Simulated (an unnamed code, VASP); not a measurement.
**PrBi in two plane-wave programs**

One calculation is typed for both programs; each brings its own data sets and cutoff. How far apart do they land? The cell is taken from a series of VASP runs on this material, whose earlier steps may have relaxed, scaled or displaced it; both programs get it as it stands.

Method: plane waves, with VASP 6.6.1 beside it; relaxation of cell and atoms at LDA, in the unnamed code.

In doubt: a part-filled 4f shell, where there is one, can sit in one of many states, so energies may not be the lowest and differences between runs may mislead; derivatives with an open 4f shell can jump between states, which bears on forces and vibrations.

## (1) The structure

The structure is cubic, space group Fm-3m (No. 225). The conventional cell has a = 6.338 Å, b = 6.338 Å, c = 6.338 Å, α = 90.00°, β = 90.00°, γ = 90.00°. Bi has 6 Pr at 3.17 Å nearest. Nearest to Pr lie 6 Bi at 3.17 Å. Farther neighbours are not listed.

## (2) VASP: relaxation of cell and atoms, LDA

The relaxed volume is the usual yardstick between codes: its relative difference is about their pressure difference at one cell divided by the bulk modulus.

Lines of VASP's logs that name or quote its potential files are left out.

Input file INCAR:

```
SYSTEM = PrBi
PREC = Accurate
ENCUT = 450
EDIFF = 1E-06
NELM = 150
ISMEAR = 1
SIGMA = 0.15
LREAL = .FALSE.
ALGO = Normal
GGA = CA
NBANDS = 21
ISPIN = 2
MAGMOM = 0 2
LMAXMIX = 6
AMIX = 0.2
BMIX = 1E-04
AMIX_MAG = 0.8
BMIX_MAG = 1E-04
LORBIT = 11
LWAVE = .FALSE.
LCHARG = .FALSE.
KPAR = 2
IBRION = 2
NSW = 50
ISIF = 3
EDIFFG = -0.01
```

Input file POSCAR:

```
PrBi
1.0
    0.0000000000      3.1691201449      3.1691201449
    3.1691201449      0.0000000000      3.1691201449
    3.1691201449      3.1691201449      0.0000000000
Bi Pr
1 1
Direct
    0.5000000000      0.5000000000      0.5000000000
    0.0000000000      0.0000000000      0.0000000000
```

Input file KPOINTS:

```
Automatic mesh
0
Gamma
12 12 12
0 0 0
```

PAW data sets: Bi_d and Pr (PBE family, release 64).

Launch:

```
$ mpirun -np 2 vasp_std
```

Numbers of over 12 decimals in the logs are rounded to 6 here.

What it wrote:

```text
[banner, memory and clock lines left out]
running    2 mpi-ranks, on    1 nodes
 distrk:  each k-point on    1 cores,    2 groups
 distr:  one band on    1 cores,    1 groups

 POSCAR found type information on POSCAR BiPr
 POSCAR found :  2 types and       2 ions
|                                                                             |
|               ----> ADVICE to this user running VASP <----                  |
|                                                                             |
|     You enforced a specific xc type in the INCAR file but a different       |
|     [... a line on the potential file left out ...]
|     I HOPE YOU KNOW WHAT YOU ARE DOING!                                     |
|                                                                             |

 LDA part: xc-table for (Slater(with rela. corr.)+CA(PZ))
 , standard interpolation
 POSCAR, INCAR and KPOINTS ok, starting setup
 FFT: planning ... GRIDC
 FFT: planning ... GRID_SOFT
 FFT: planning ... GRID
 WAVECAR not read
 entering main loop
       N       E                     dE             d eps       ncg     rms          rms(c)
DAV:   1     0.270925563748E+03    0.27093E+03   -0.11753E+04  6712   0.229E+03
DAV:   2     0.209103146744E+02   -0.25002E+03   -0.24228E+03  7746   0.419E+02
DAV:   3    -0.124391841735E+02   -0.33349E+02   -0.32175E+02  9288   0.181E+02
DAV:   4    -0.142803701194E+02   -0.18412E+01   -0.17720E+01 10772   0.380E+01
DAV:   5    -0.143988719274E+02   -0.11850E+00   -0.11636E+00 10578   0.685E+00    0.317E+01
DAV:   6    -0.166001491939E+02   -0.22013E+01   -0.69477E+01  8969   0.528E+01    0.566E+01
DAV:   7    -0.126681045463E+02    0.39320E+01   -0.31942E+01 10246   0.579E+01    0.276E+01
DAV:   8    -0.126792506776E+02   -0.11146E-01   -0.78521E-01  9836   0.495E+00    0.228E+01
DAV:   9    -0.124572912700E+02    0.22196E+00   -0.31498E-01 11016   0.627E+00    0.144E+01
DAV:  10    -0.124469156975E+02    0.10376E-01   -0.95666E-02 10590   0.257E+00    0.914E+00
DAV:  11    -0.124454170137E+02    0.14987E-02   -0.24650E-02 11487   0.165E+00    0.576E+00
DAV:  12    -0.124395659165E+02    0.58511E-02   -0.50148E-02  9811   0.156E+00    0.461E+00
DAV:  13    -0.124338492223E+02    0.57167E-02   -0.27313E-02 10541   0.167E+00    0.104E+00
DAV:  14    -0.124372946315E+02   -0.34454E-02   -0.61963E-03 10021   0.104E+00    0.198E+00
DAV:  15    -0.124373071193E+02   -0.12488E-04   -0.97809E-04  9516   0.435E-01    0.440E-01
DAV:  16    -0.124372986704E+02    0.84489E-05   -0.59662E-05 10823   0.630E-02    0.541E-01
DAV:  17    -0.124372695180E+02    0.29152E-04   -0.85896E-06  9916   0.384E-02    0.495E-01
DAV:  18    -0.124368869572E+02    0.38256E-03   -0.24297E-04 10025   0.228E-01    0.507E-01
DAV:  19    -0.124370262088E+02   -0.13925E-03   -0.80766E-05 10387   0.105E-01    0.289E-01
DAV:  20    -0.124370508860E+02   -0.24677E-04   -0.12584E-04 10521   0.147E-01    0.745E-02
DAV:  21    -0.124370475301E+02    0.33559E-05   -0.14313E-05  8784   0.510E-02    0.149E-02
DAV:  22    -0.124370475955E+02   -0.65386E-07   -0.49158E-07  4462   0.121E-02
   1 F= -.12437048E+02 E0= -.12429163E+02  d E =-.124370E+02  mag=     1.9993
[...]
2 F= -.12437323E+02 E0= -.12429568E+02  d E =-.274964E-03  mag=     1.9997
[...]
3 F= -.12437153E+02 E0= -.12429513E+02  d E =-.105105E-03  mag=     2.0004
[...]
4 F= -.12437300E+02 E0= -.12429649E+02  d E =-.252434E-03  mag=     2.0000
 curvature:  -0.09 expect dE=-0.113E-04 dE for cont linesearch -0.113E-04
 ZBRENT: interpolating
 opt :   1.1097  next Energy=   -12.437332 (dE=-0.284E-03)
 bond charge predicted
       N       E                     dE             d eps       ncg     rms          rms(c)
DAV:   1    -0.124377206678E+02   -0.41969E-03   -0.55710E-03  7106   0.121E+00    0.203E-01
DAV:   2    -0.124374437920E+02    0.27688E-03   -0.15562E-03  8804   0.642E-01    0.134E-01
DAV:   3    -0.124373522316E+02    0.91560E-04   -0.24586E-04  9592   0.256E-01    0.598E-02
DAV:   4    -0.124373225613E+02    0.29670E-04   -0.12658E-04  8442   0.124E-01    0.189E-02
DAV:   5    -0.124373202310E+02    0.23303E-05   -0.11683E-05  8445   0.375E-02    0.627E-03
DAV:   6    -0.124373193113E+02    0.91974E-06   -0.10807E-06  4336   0.106E-02
   5 F= -.12437319E+02 E0= -.12429612E+02  d E =-.271716E-03  mag=     1.9999
 curvature:  -0.07 expect dE=-0.663E-06 dE for cont linesearch -0.663E-06
 trial: gam= 0.00000 g(F)=  0.953E-63 g(S)=  0.942E-05 ort =-0.604E-04 (trialstep = 0.102E+01)
 search vector abs. value=  0.942E-05
 reached required accuracy - stopping structural energy minimisation
```

OUTCAR, selected parts (step 2):

```text
ion  position               nearest neighbor table
   1  0.500  0.500  0.500-   2 3.17   2 3.17   2 3.17   2 3.17   2 3.17   2 3.17
   2  0.000  0.000  0.000-   1 3.17   1 3.17   1 3.17   1 3.17   1 3.17   1 3.17

  LATTYP: Found a face centered cubic cell.
 ALAT       =     6.3382402898

 Subroutine GETGRP returns: Found 48 space group operations
 (whereof 48 operations were pure point group operations)

The static configuration has the point symmetry O_h .

 Found     72 irreducible k-points:

   k-points           NKPTS =     72   k-points in BZ     NKDIM =     72   number of bands    NBANDS=     21

   dimension x,y,z NGX =    32 NGY =   32 NGZ =   32
   dimension x,y,z NGXF=    64 NGYF=   64 NGZF=   64

   ENCUT  =  450.0 eV  33.07 Ry    5.75 a.u.   7.75  7.75  7.75*2*pi/ulx,y,z

   NELECT =      28.0000    total number of electrons

 k-points in reciprocal lattice and weights: Automatic mesh
   0.00000000  0.00000000  0.00000000       0.001
   0.08333333  0.00000000  0.00000000       0.005
   0.16666667  0.00000000  0.00000000       0.005
   0.25000000  0.00000000  0.00000000       0.005
   0.33333333  0.00000000  0.00000000       0.005
   0.41666667  0.00000000  0.00000000       0.005
   0.50000000  0.00000000  0.00000000       0.002
   0.08333333  0.08333333  0.00000000       0.003
   0.16666667  0.08333333  0.00000000       0.014
[...]
-0.33333333  0.50000000  0.16666667       0.007
  -0.25000000  0.50000000  0.25000000       0.003

 average (electrostatic) potential at core
       1-103.2503       2 -73.0943

 E-fermi :   6.3237

 spin component 1
 k-point     1 :       0.0000    0.0000    0.0000
  band No.  band energies     occupation
    ...
      9     -11.4427      1.00000
     10      -4.4897      1.00000
     11       5.8447      1.00003
     12       5.8447      1.00003
     13       5.8447      1.00003
     14       6.3544      0.33045
     15       6.3544      0.33043
     16       6.3544      0.33043
     17       6.4606     -0.01363
     18       7.5639     -0.00000
    ...

 k-point     2 :       0.0833    0.0000    0.0000
  band No.  band energies     occupation
    ...
      9     -11.4378      1.00000
     10      -4.4157      1.00000
     11       5.6504      1.00000
     12       5.7805      1.00000
     13       5.7805      1.00000
     14       6.3417      0.39882
     15       6.3417      0.39880
     16       6.3550      0.32741
     17       6.4544     -0.00612
     18       7.1666     -0.00000
    ...

 k-point     3 :       0.1667    0.0000    0.0000
  band No.  band energies     occupation
    ...
     11       5.0070      1.00000
     12       5.5672      1.00000
     13       5.5672      1.00000
     14       6.3127      0.56172
     15       6.3127      0.56170
     16       6.3562      0.32088
     17       6.4339      0.02849
     18       6.7657     -0.00013
     19       6.9379     -0.00000
     20       6.9379     -0.00000
    ...

 k-point     4 :       0.2500    0.0000    0.0000
  band No.  band energies     occupation
    ...
     11       4.1536      1.00000
     12       5.2311      1.00000
     13       5.2311      1.00000
     14       6.2822      0.72416
     15       6.2822      0.72415
     16       6.3580      0.31182
     17       6.4094      0.09306
     18       6.6426     -0.00520
     19       6.6754     -0.00225
     20       6.6754     -0.00225
    ...

 k-point     5 :       0.3333    0.0000    0.0000
  band No.  band energies     occupation
    ...
     11       3.3909      1.00000
     12       4.8995      1.00000
     13       4.8995      1.00000
     14       6.2586      0.83138
     15       6.2586      0.83137
     16       6.3598      0.30256
     17       6.3999      0.12531
     18       6.5618     -0.02362
     19       6.5618     -0.02362
     20       6.6169     -0.00922
    ...

 k-point     6 :       0.4167    0.0000    0.0000
  band No.  band energies     occupation
    ...
     11       2.8677      1.00000
     12       4.6729      1.00000
     13       4.6729      1.00000
     14       6.2444      0.88522
     15       6.2444      0.88521
     16       6.3611      0.29584
     17       6.4018      0.11867
     18       6.5155     -0.03504
     19       6.5155     -0.03504
     20       6.6166     -0.00928
    ...

  Total       -0.0114092     -0.0114092     -0.0114092      0.0000000      0.0000000     -0.0000000
  in kB       -0.2854773     -0.2854773     -0.2854773      0.0000000      0.0000000     -0.0000000
  external PRESSURE =      -0.2854773 kB  Pullay stress =       0.0000000 kB

  energy-cutoff  :      450.00
  volume of cell :       64.03
      direct lattice vectors                 reciprocal lattice vectors
    -0.000000000  3.175327328  3.175327328    -0.157464081  0.157464081  0.157464081
     3.175327328 -0.000000000  3.175327328     0.157464081 -0.157464081  0.157464081
     3.175327328  3.175327328  0.000000000     0.157464081  0.157464081 -0.157464081

 POSITION                                       TOTAL-FORCE (eV/Angst)
 -----------------------------------------------------------------------------------
      3.17533      3.17533      3.17533         0.000000     -0.000000     -0.000000
      0.00000      0.00000      0.00000         0.000000      0.000000      0.000000
 -----------------------------------------------------------------------------------
    total drift:                                0.000000     -0.000000      0.000000

  FREE ENERGIE OF THE ION-ELECTRON SYSTEM (eV)
  ---------------------------------------------------
  free  energy   TOTEN  =       -12.4373193113 eV

  energy  without entropy=      -12.4141974563  energy(sigma->0) =      -12.42961203

 reached required accuracy - stopping structural energy minimisation

 total charge
# of ion       s       p       d       f       tot
--------------------------------------------------
    1        1.439   1.754   9.892   0.000  13.085
    2        1.945   5.317   0.535   2.125   9.922
--------------------------------------------------
tot          3.384   7.071  10.427   2.125  23.007

 magnetization (x)
# of ion       s       p       d       f       tot
--------------------------------------------------
    1       -0.004  -0.067   0.005   0.000  -0.067
    2       -0.008  -0.030   0.024   1.933   1.920
--------------------------------------------------
tot         -0.012  -0.097   0.029   1.933   1.853

[... 6 further parts left out ...]
```

The cell holds one magnetic atom, so no antiferromagnetic order fits into it. Without U or exact exchange, f electrons of an open shell come out too delocalised. The PAW data sets were made with PBE, a small mismatch for LDA.

(Continued in part 2 of 2.)

[Lines on the potential files, build, host, timing and source positions are cut from VASP's logs without a mark.]

[Logs are printed without paths, hosts, clocks, repeated set-up lines and the standing remarks that a program may print on its own settings, such as how far it seeks lower states.]

[Hosts, paths, dates, database ids (printed as entryN), source tags and the programs' standing remarks are cut or masked in the printed files.]
